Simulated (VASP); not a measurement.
A run of VASP 6.6.1 is set up as follows.

POSCAR

```
SnF3
1.0
    0.0000000000      4.1605000000      4.1605000000
    4.1605000000      0.0000000000      4.1605000000
    4.1605000000      4.1605000000      0.0000000000
Sn F
2 6
Direct
    0.0000000000      0.0000000000      0.0000000000
    0.5000000000      0.5000000000      0.5000000000
    0.7240000000      0.2760000000      0.2760000000
    0.2760000000      0.7240000000      0.2760000000
    0.2760000000      0.7240000000      0.7240000000
    0.7240000000      0.2760000000      0.7240000000
    0.2760000000      0.2760000000      0.7240000000
    0.7240000000      0.7240000000      0.2760000000
```

The input INCAR.step1:

```
SYSTEM = SnF3
ALGO     = Normal         ! electronic algorithm
EDIFF    = 1E-4           ! SCF threshold, eV
ENCUT    = 520            ! plane-wave cutoff, eV
GGA      = PE             ! functional
ISMEAR   = 1              ! smearing method
LASPH    = .True.         ! aspherical terms in the spheres
LCHARG   = .False.        ! write CHGCAR
LREAL    = .False.        ! projectors in reciprocal space
LWAVE    = .True.         ! write WAVECAR
NBANDS   = 45             ! bands
NELM     = 80             ! most SCF steps
PREC     = Accurate       ! precision mode
SIGMA    = 0.3            ! smearing width, eV
```

The input INCAR.step2:

```
SYSTEM = SnF3
ALGO     = Normal         ! electronic algorithm
EDIFF    = 1E-6           ! SCF threshold, eV
ENCUT    = 520            ! plane-wave cutoff, eV
ISIF     = 2              ! what is computed and relaxed
ISMEAR   = 1              ! smearing method
ISTART   = 1            
LASPH    = .True.         ! aspherical terms in the spheres
LCHARG   = .False.        ! write CHGCAR
LMIXTAU  = .True.       
LREAL    = .False.        ! projectors in reciprocal space
LWAVE    = .False.        ! write WAVECAR
METAGGA  = R2SCAN         ! meta-GGA
NBANDS   = 45             ! bands
NELM     = 80             ! most SCF steps
PREC     = Accurate       ! precision mode
SIGMA    = 0.3            ! smearing width, eV
```

KPOINTS

```
Automatic mesh
0
Gamma
  2 2 2
  0.5 0.5 0.5
```

Potentials or basis: VASP PAW PBE potentials, release 64 (Sn_d, F).

Run with:

```sh
$ cat potpaw_PBE.64/Sn_d/POTCAR potpaw_PBE.64/F/POTCAR > POTCAR
$ cp INCAR.step1 INCAR
$ mpirun -np 1 vasp_std > vasp.out
$ cp INCAR.step2 INCAR
$ mpirun -np 1 vasp_std > vasp.out
```

Question: Predict the largest force.

Answer: 2.865 eV/Å.

Question: Predict the band gap on the k mesh.

Answer: 4.74 eV, direct.

Question: Predict the pressure.

Answer: 17.7 GPa.

Forces on the atoms (eV/Å):
```
Sn   0.000  0.000  0.000
Sn   0.000  0.000  0.000
F   -2.865  0.000  0.000
F    0.000 -2.865  0.000
F    2.865  0.000  0.000
F    0.000  2.865  0.000
F    0.000  0.000 -2.865
F    0.000  0.000  2.865
```

Caveat: the k points lie up to 0.65 Å⁻¹ apart; the PAW data sets were made with another functional, which shifts forces and pressure a little; spin-orbit coupling is left out, which moves the levels of the heavy elements. A k mesh can miss the band edges.

Run time: the r2SCAN single point behind this (8 atoms in its input) took 24 min (wall time) on one MPI rank of AMD EPYC 7R13 (Zen 3). The host was shared with other jobs, which can slow a run.
